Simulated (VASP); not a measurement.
VASP 6.6.1 run: H$_{3}$BrO

INCAR

```
LWAVE = .FALSE.
IBRION = -1
LCHARG = .FALSE.
NBANDS = 48
ISIF = 2
PREC = Accurate
NSW = 0
ENCUT = 520
LASPH = .TRUE.
LREAL = .FALSE.
NELM = 120
EDIFF = 1E-7
GGA = PE
SIGMA = 0.02
ALGO = Normal
ISMEAR = -1
```

KPOINTS

```
KPOINTS created by Atomic Simulation Environment
0
Gamma
6 6 6
0 0 0
```

POSCAR

```
H  Br O
 1.0000000000000000
     3.3605617050999999   -2.5217953717000001    0.1448882263000000
     3.3605617050999999    2.5217953717000001    0.1448882263000000
    -1.4812592231999999    0.0000000000000000    3.8354469856000000
 H   Br  O
   3   1   1
Cartesian
  1.5935185802734526  0.0000000000000000  1.4499232346708475
  2.1999418454774720 -0.8289899320350033  2.7479597190133074
  2.1999418454774715  0.8289899320350033  2.7479597190133074
 -1.3868711572123753 -0.0000000000000000  3.8034262061033761
  2.3022381689495424 -0.0000000000000001  2.1724554150536264
```

The recommended PBE PAW datasets give the neutral cell 16 valence electrons.

Command

```
mpirun -np 1 vasp_std
```

Question: How does this run end, and what does it give?

Answer: It converged. Results: gap between bands v and c on the k mesh 4.38 eV; least direct gap on the k mesh 4.38 eV; pressure 1.9 GPa; largest force 0.46 eV/Å. Band v is the last that the valence electrons fill when counted band by band, and c is the next.

OSZICAR

```
N       E                     dE             d eps       ncg     rms          rms(c)
DAV:   1     0.616710937971E+02    0.61671E+02   -0.54572E+03  6536   0.282E+02
DAV:   2    -0.187469986611E+02   -0.80418E+02   -0.75493E+02  7928   0.943E+01
DAV:   3    -0.216299682561E+02   -0.28830E+01   -0.28522E+01  8032   0.144E+01
DAV:   4    -0.216416905931E+02   -0.11722E-01   -0.11721E-01  7544   0.958E-01
DAV:   5    -0.216417524401E+02   -0.61847E-04   -0.61847E-04  7880   0.603E-02    0.697E+00
DAV:   6    -0.206561020289E+02    0.98565E+00   -0.57469E-01  7400   0.410E+00    0.293E+00
DAV:   7    -0.206492627765E+02    0.68393E-02   -0.12722E-01  7904   0.102E+00    0.183E+00
DAV:   8    -0.206602566939E+02   -0.10994E-01   -0.98638E-03  7480   0.379E-01    0.350E-01
DAV:   9    -0.206617880732E+02   -0.15314E-02   -0.79070E-04  7944   0.119E-01    0.111E-01
DAV:  10    -0.206621313392E+02   -0.34327E-03   -0.24081E-04  7728   0.547E-02    0.369E-02
DAV:  11    -0.206621582534E+02   -0.26914E-04   -0.14473E-05  7912   0.138E-02    0.151E-02
DAV:  12    -0.206621699983E+02   -0.11745E-04   -0.84343E-06  7656   0.940E-03    0.451E-03
DAV:  13    -0.206621704535E+02   -0.45518E-06   -0.44673E-07  8008   0.231E-03    0.101E-03
DAV:  14    -0.206621704845E+02   -0.30954E-07   -0.28028E-08  7120   0.561E-04
   1 F= -.20662170E+02 E0= -.20662170E+02  d E =-.117962E-10
```

On sound settings PBE gives a gap of 4.38 eV on its mesh and a pressure of 1.9 GPa for the intended cell.

The VASP run behind this (5 atoms in its input) took 88 s (wall time) on one MPI rank of Intel Xeon Platinum 8488C. The host was shared with other jobs, which can slow a run.
